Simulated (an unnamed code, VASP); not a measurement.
## GeSe: VASP beside the unnamed code

Aim: how closely do two programs agree when they are given the same cell, functional and k mesh? Of the first pair: The structure shown is the start of the unnamed-code relaxation below; VASP solves that cell, so the two are compared at the walk's first step.

Program: the unnamed code. Level of theory: plane waves, with VASP 6.6.1 beside it; PBE with D3(BJ). Results are calculated unless marked as measured.

## Step 1: Starting point

Symmetry: Pnma, No. 62, orthorhombic system. Conventional cell: a = 11.030 Å, b = 3.902 Å, c = 4.460 Å, α = 90.00°, β = 90.00°, γ = 90.00°. Nearest to Ge lie 3 Se at 2.60 to 2.62 Å. Nearest to Se lie 3 Ge at 2.60 to 2.62 Å. Farther neighbours and most contacts between anions are not listed.

## Step 2: unnamed code: relaxation, PBE with D3(BJ)

The unnamed code runs on its PAW soft_1 files.

The two programs are compared at the cell with which this relaxation starts, whose forces are those of its first step.

input.yaml

```yaml
crystal:
  lattice:
    - [11.0303018724, 0.0, 0.0]
    - [0.0, 3.9023902475, 0.0]
    - [0.0, 0.0, 4.4595740568]
  atoms:
    - { symbol: Ge, position: [0.1231603092, 0.75, 0.8858676832] }
    - { symbol: Ge, position: [0.6231603092, 0.75, 0.6141323168] }
    - { symbol: Ge, position: [0.3768396908, 0.25, 0.3858676832] }
    - { symbol: Ge, position: [0.8768396908, 0.25, 0.1141323168] }
    - { symbol: Se, position: [0.8546239614, 0.75, 0.5020211575] }
    - { symbol: Se, position: [0.3546239614, 0.75, -0.0020211575] }
    - { symbol: Se, position: [0.6453760386, 0.25, 1.0020211575] }
    - { symbol: Se, position: [0.1453760386, 0.25, 0.4979788425] }
kpoints:
  mp_grid: { grid: [4, 8, 8] }
hamiltonian:
  xc: pbe
  dispersion: d3bj
  pseudopotentials: { kind: paw, paw: { folder: soft_1 } }
scf:
  occupations: { method: gaussian, width: 0.02 }
output:
  forces: true
  stress: true
  eigenvalues: true
relax:
  adjacent_minimum: "off"
  f_tol: 0.001
  max_steps: 60
  cell: { stress_tol: 0.01, fix: [volume] }
```

Launch:

```bash
$ dft run input.yaml --threads 4 --pin off --max-ram 16384MiB --backend cpu --events-out ev --progress --plain --runs-dir out
```

Numbers of over 12 decimals in the logs are rounded to 6 here.

The log of the run:

```text
Engine: dft, aarch64-unknown-linux-gnu
Pseudopotentials: kind: paw
Pseudopotential: Ge, paw, valence charge 14, recommended cutoff 420 eV (normal), soft_1/Ge.paw
Pseudopotential: Se, paw, valence charge 16, recommended cutoff 420 eV (normal), soft_1/Se.paw
Functional definition: PBE
  parameter kappa = 0.804
  parameter beta = 0.066725
  exchange = pbe_x(kappa = kappa, mu = beta*pi^2/3)
  correlation = pbe_c(beta = beta)
Crystal: 8 atoms, lattice volume = 191.960 Å³
Basis set: ecut = 420 eV, 3747 PW (Γ), exchange–correlation on 150×54×60 points (8 copies of the dense FFT grid, shifted against one another)
Bands: 72, of which v1, the nominal top of the filled ones, is band 60 counted from 1 (59 counted from 0)
Symmetry: 8 space group operations
Space group: Pnma (ITA 62), of the structure as read, at distance tolerance 5.8e-5 Å
k-points: 75 of 256
Non-local potential: Ge, projectors of the file, l = 0: 2, l = 1: 2, l = 2: 3, l = 3: 1
Non-local potential: Se, projectors of the file, l = 0: 2, l = 1: 2, l = 2: 3, l = 3: 1
PAW form: soft (Blöchl's): semilocal exchange-correlation on the pseudo side does not see the compensation charge
PAW one-centre angular grid: Ge, 590 points (default); XC on 64 Gauss nodes
PAW one-centre angular grid: Se, 590 points (default); XC on 64 Gauss nodes
Initial density: superposition of atomic densities (chi_scale 0.1, normalization cell, long waves kept (reshape's long-wave potential 0.02 eV rms))
Initial wavefunctions: pseudopotential atomic-orbital guess
Functional: x = pbe(κ = 0.804, μ = 0.219515), c = pbe(β = 0.066725)
SCF iter   1: F=—  HF=-39061.886812 eV  |F-HF|=—  |Δ(HF+E_count)|=         —  Δρ=3.56e-2  dr2=3.26e0  ethr=3.10e-3  ⟨swp⟩=6.1  Hψ=17469  notcnv=0
preconditioner: auto → Resta (q_TF=auto, 2.523 Å⁻¹)  ε∞=4.7  [insulator: Δε(μ)=0.461 eV  Ē_g=8.858 eV  σ=0.020 eV  W_gap=1.00  n_scr=56 (ndim 8)  ℏωp=17.0 eV  f_vac=0.000  D(μ)=0.00/eV (n_scr^D=0)  ε∞_Penn≈4.7]
SCF iter   2: F=—  HF=-39061.195951 eV  |F-HF|=—  |Δ(HF+E_count)|=   6.91e-1  Δρ=1.83e-2  dr2=8.90e-1  ethr=2.72e-3  ⟨swp⟩=2.0  Hψ=6698  notcnv=0  defer=427
SCF iter   3: F=—  HF=-39060.975403 eV  |F-HF|=—  |Δ(HF+E_count)|=   2.21e-1  Δρ=3.56e-3  dr2=3.19e-2  ethr=7.42e-4  ⟨swp⟩=3.6  Hψ=8551  notcnv=0  defer=427
SCF iter   4: F=—  HF=-39060.954740 eV  |F-HF|=—  |Δ(HF+E_count)|=   2.07e-2  Δρ=1.58e-3  dr2=4.90e-3  ethr=2.65e-5  ⟨swp⟩=3.0  Hψ=9258  notcnv=0  defer=427
SCF iter   5: F=—  HF=-39060.957015 eV  |F-HF|=—  |Δ(HF+E_count)|=   2.28e-3  Δρ=3.01e-4  dr2=2.35e-4  ethr=4.08e-6  ⟨swp⟩=3.0  Hψ=8446  notcnv=0  defer=427
SCF iter   6: F=—  HF=-39060.957129 eV  |F-HF|=—  |Δ(HF+E_count)|=   1.14e-4  Δρ=1.20e-4  dr2=2.68e-5  ethr=1.96e-7  ⟨swp⟩=2.0  Hψ=9473  notcnv=0  defer=427
SCF iter   7: F=—  HF=-39060.957076 eV  |F-HF|=—  |Δ(HF+E_count)|=   5.29e-5  Δρ=3.65e-5  dr2=2.93e-6  ethr=2.23e-8  ⟨swp⟩=2.0  Hψ=9900  notcnv=0  defer=427
SCF iter   8: F=—  HF=-39060.957078 eV  |F-HF|=—  |Δ(HF+E_count)|=   2.45e-6  Δρ=1.05e-5  dr2=1.85e-7  ethr=2.44e-9  ⟨swp⟩=2.0  Hψ=9473  notcnv=0  defer=427
SCF iter   9: F=-39060.957079 eV  HF=-39060.957079 eV  |F-HF|=7.40e-9  |Δ(HF+E_count)|=   3.27e-7  Δρ=1.80e-6  dr2=6.12e-9  ethr=8.33e-11  ⟨swp⟩=10.0  Hψ=21397  notcnv=0
SCF 1 converged in 9 iterations: F = -39060.957079 eV  dr2 = 6.12e-9
  greatest PAW one-centre occupation: 1.000 electrons in one spin orbital (limit 2), on the Se atom at site 7 (counted from 0), in its partial waves of l = 2
relax step   1: F+E_penalty+E_count = -39060.95707868 eV  Δ(F+E_penalty+E_count) = +0.000e0 eV  max|allowed force component| = 8.746e-2 eV/Å  Δτ_max = 0.0000 Å  P = -1.586 GPa  Ω = 191.960 Å³  fix = [volume]  reactions: volume -1.586 GPa  (9 SCF iters, dr2 threshold 1.00e-7 eV, accepted)
[...]
relax step   8: F+E_penalty+E_count = -39060.96278318 eV  Δ(F+E_penalty+E_count) = -1.587e-5 eV  max|allowed force component| = 1.512e-4 eV/Å  Δτ_max = 0.0012 Å  P = -1.076 GPa  Ω = 191.960 Å³  energy of the carried Pulay correction = -3.758e-18 eV  fix = [volume]  reactions: volume -1.076 GPa  (6 SCF iters, dr2 threshold 8.67e-10 eV, accepted)
[...]
relax step   9: F+E_penalty+E_count = -39060.96278907 eV  Δ(F+E_penalty+E_count) = -5.896e-6 eV  max|allowed force component| = 1.325e-4 eV/Å  Δτ_max = 0.0000 Å  P = -1.076 GPa  Ω = 191.960 Å³  fix = [volume]  reactions: volume -1.076 GPa  stress off target by 5.01e-4 GPa on what of the cell is left free  SCF on the basis re-selected at this cell (its energy is not comparable with the rows above)  (6 SCF iters)
basis re-selected at this cell: Δ(F+E_penalty+E_count) = -5.896e-6 eV, ΔP = +0.001 GPa vs the last step (what re-selecting the basis moved, of the pressure what is left beyond the Pulay correction that the steps carried, after the strain that the cell walked since its last selection, with what the two solves' SCF thresholds leave and, on support functions, any second-order correction that the steps lacked; it is no m [...]
SCF converged after 6 iterations
Free energy (F): -39060.962789 eV
Harris-Foulkes:  -39060.962789 eV  (|F-HF|=0.00e0)
Internal energy: -39060.962789 eV  (E = F + TS)
E sigma→0 (E₀):  -39060.962789 eV
Fermi energy:    8.169576 eV
--- Per-component energies (eV) ---
  E_band       = -2170.709881
  E_kinetic    = 804.276029
  E_local      = -19165.017014  (includes V_loc(G=0)·N_el)
  E_nonlocal   = -566.595505
  E_hartree    = 9625.580467
  E_xc         = -627.338743
  E_vxc        = -620.835871  (∫ρ·V_xc dr)
  E_paw        = -16548.375350  (= ΣΔE_a)
  E_vpaw       = -1873.697050  (= ΣTr[D̂ρ^β])
  E_aug_tail   = -0.001499  (compensation charges beyond the density's cutoff)
  E_ewald      = -12580.656839
  E_disp       = -2.834334  (pairwise vdW)
  E_smearing   = -0.000000  (= −TS)
  E_closure    = -0.000000  (closes the sum)
  Σ components = -39060.962789   (vs F -39060.962789, Δ=0.00e0)
--- Forces (eV/Å), atoms counted from 1 ---
  atom   1  Ge     0.00007577     0.00000000     0.00000927
  atom   2  Ge     0.00007577     0.00000000    -0.00000927
  atom   3  Ge    -0.00007577     0.00000000     0.00000927
  atom   4  Ge    -0.00007577     0.00000000    -0.00000927
  atom   5  Se     0.00013254     0.00000000    -0.00005310
  atom   6  Se     0.00013254     0.00000000     0.00005310
  atom   7  Se    -0.00013254     0.00000000    -0.00005310
  atom   8  Se    -0.00013254     0.00000000     0.00005310
  max |Σ_I F_I| component: 0.00e0 eV/Å
--- Stress (GPa, compression-positive) ---
       -1.075363       0.000000       0.000000
        0.000000      -1.075930       0.000000
        0.000000       0.000000      -1.076301
  P = ⅓ Tr σ = -1.0759 GPa (-10.759 kbar)
--- Band table (eV; the first three rows and the last of 75) ---
  k-point 0: bands = [... 56 lower, 6.4393, 6.7664, 6.9976, 7.6271, 8.5860, 10.4312, 10.4588, 10.4762, ... 8 higher]
  k-point 1: bands = [... 56 lower, 6.4384, 6.7506, 7.0020, 7.5922, 8.6077, 10.0593, 10.4608, 10.5667, ... 8 higher]
  k-point 2: bands = [... 56 lower, 6.3982, 6.7867, 7.3842, 7.5431, 8.8672, 9.2793, 9.8709, 10.3366, ... 8 higher]
  k-point 74: bands = [... 56 lower, 6.3626, 6.3626, 6.3626, 6.3626, 10.4041, 10.4041, 10.4041, 10.4041, ... 8 higher]
--- Relaxed structure (8 steps of the walk, 8 accepted, 1 SCFs on fresh bases) ---
  F+E_penalty+E_count = -39060.96278907 eV   max|allowed force component| = 1.325e-4 eV/Å   (the final SCF, on the basis selected at the relaxed cell)
  cell:  # Å, volume = 191.9603 Å³
    - [11.047795, 0.0, 0.0]
    - [0.0, 3.881736, 0.0]
    - [0.0, 0.0, 4.476205]
  atoms:
    - { symbol: Ge, position: [0.124232, 0.750000, 0.882652] }
    - { symbol: Ge, position: [0.624232, 0.750000, 0.617348] }
    - { symbol: Ge, position: [0.375768, 0.25, 0.382652] }
    - { symbol: Ge, position: [0.875768, 0.25, 0.117348] }
    - { symbol: Se, position: [0.853769, 0.750000, 0.501700] }
    - { symbol: Se, position: [0.353769, 0.750000, -0.00169975] }
    - { symbol: Se, position: [0.646231, 0.25, 1.001700] }
    - { symbol: Se, position: [0.146231, 0.25, 0.498300] }
```

Elapsed: 2.4 min, on 4 threads of Arm Neoverse V2, shared host; peak memory 1.1 GiB.

## Step 3: VASP: single point, PBE with D3(BJ), start cell, pair 1

The same cell, functional, mesh and smearing now go to VASP, with its own data sets.

Lines of VASP's logs that name or quote its potential files are left out.

INCAR

```
SYSTEM = GeSe
PREC = Accurate
ENCUT = 410
EDIFF = 1E-06
NELM = 120
ISMEAR = 0
SIGMA = 0.02
LREAL = .FALSE.
ALGO = Normal
GGA = PE
IVDW = 12
NBANDS = 49
LORBIT = 11
LWAVE = .FALSE.
LCHARG = .FALSE.
ISIF = 2
LASPH = .TRUE.
GGA_COMPAT = .FALSE.
EFERMI = MIDGAP
KPAR = 2
```

POSCAR

```
GeSe
1.0
   11.0303020000      0.0000000000      0.0000000000
    0.0000000000      3.9023900000      0.0000000000
    0.0000000000      0.0000000000      4.4595740000
Ge Se
4 4
Direct
    0.1231602952      0.7500001281      0.8858677981
    0.6231602952      0.7500001281      0.6141324261
    0.3768397048      0.2500001281      0.3858677981
    0.8768397048      0.2500001281      0.1141324261
    0.8546239260      0.7500001281      0.5020213254
    0.3546239260      0.7500001281      0.9979788988
    0.6453760740      0.2500001281      0.0020213254
    0.1453760740      0.2500001281      0.4979788988
```

KPOINTS

```
Automatic mesh
0
Gamma
4 8 8
0 0 0
```

The projector-augmented-wave data sets are Ge_d and Se (PBE family, release 64).

Launch:

```bash
$ mpirun -np 2 vasp_std
```

The log of the run:

```text
[banner, memory and clock lines left out]
running    2 mpi-ranks, on    1 nodes
 distrk:  each k-point on    1 cores,    2 groups
 distr:  one band on    1 cores,    1 groups

 POSCAR found type information on POSCAR GeSe
 POSCAR found :  2 types and       8 ions
 LDA part: xc-table for (Slater+PW92), standard interpolation
 POSCAR, INCAR and KPOINTS ok, starting setup
 FFT: planning ... GRIDC
 FFT: planning ... GRID_SOFT
 FFT: planning ... GRID
 WAVECAR not read
 entering main loop
       N       E                     dE             d eps       ncg     rms          rms(c)
DAV:   1     0.824865276183E+03    0.82487E+03   -0.32276E+04  9219   0.302E+03
DAV:   2     0.125208935111E+03   -0.69966E+03   -0.67068E+03  7350   0.842E+02
DAV:   3    -0.228335838475E+02   -0.14804E+03   -0.14167E+03  8647   0.207E+02
DAV:   4    -0.339008811740E+02   -0.11067E+02   -0.10906E+02  8685   0.639E+01
DAV:   5    -0.342506855938E+02   -0.34980E+00   -0.34877E+00  8660   0.116E+01    0.641E+00
DAV:   6    -0.338683292960E+02    0.38236E+00   -0.75902E-01 10202   0.463E+00    0.398E+00
DAV:   7    -0.338633518365E+02    0.49775E-02   -0.28775E-01  9448   0.190E+00    0.124E+00
DAV:   8    -0.338619755098E+02    0.13763E-02   -0.28181E-02  9876   0.130E+00    0.213E-01
DAV:   9    -0.338623274136E+02   -0.35190E-03   -0.41136E-03  8995   0.503E-01    0.805E-02
DAV:  10    -0.338624030537E+02   -0.75640E-04   -0.40905E-04  8478   0.980E-02    0.330E-02
DAV:  11    -0.338624371195E+02   -0.34066E-04   -0.67328E-05  9741   0.596E-02    0.130E-02
DAV:  12    -0.338624329093E+02    0.42102E-05   -0.12441E-05  7391   0.185E-02    0.330E-03
DAV:  13    -0.338624334455E+02   -0.53620E-06   -0.25560E-06  6139   0.900E-03
   1 F= -.36697864E+02 E0= -.36697864E+02  d E =-.322621-170
```

(Continued in part 2 of 2.)

[Lines on the potential files, build, host, timing and source positions are cut from VASP's logs without a mark.]

[Logs are printed without paths, hosts, clocks, repeated set-up lines and the standing remarks that a program may print on its own settings, such as how far it seeks lower states.]

[Hosts, paths, dates, database ids (printed as entryN), source tags and the programs' standing remarks are cut or masked in the printed files.]

[VASP runs that did not converge can be left out without a line of their own.]
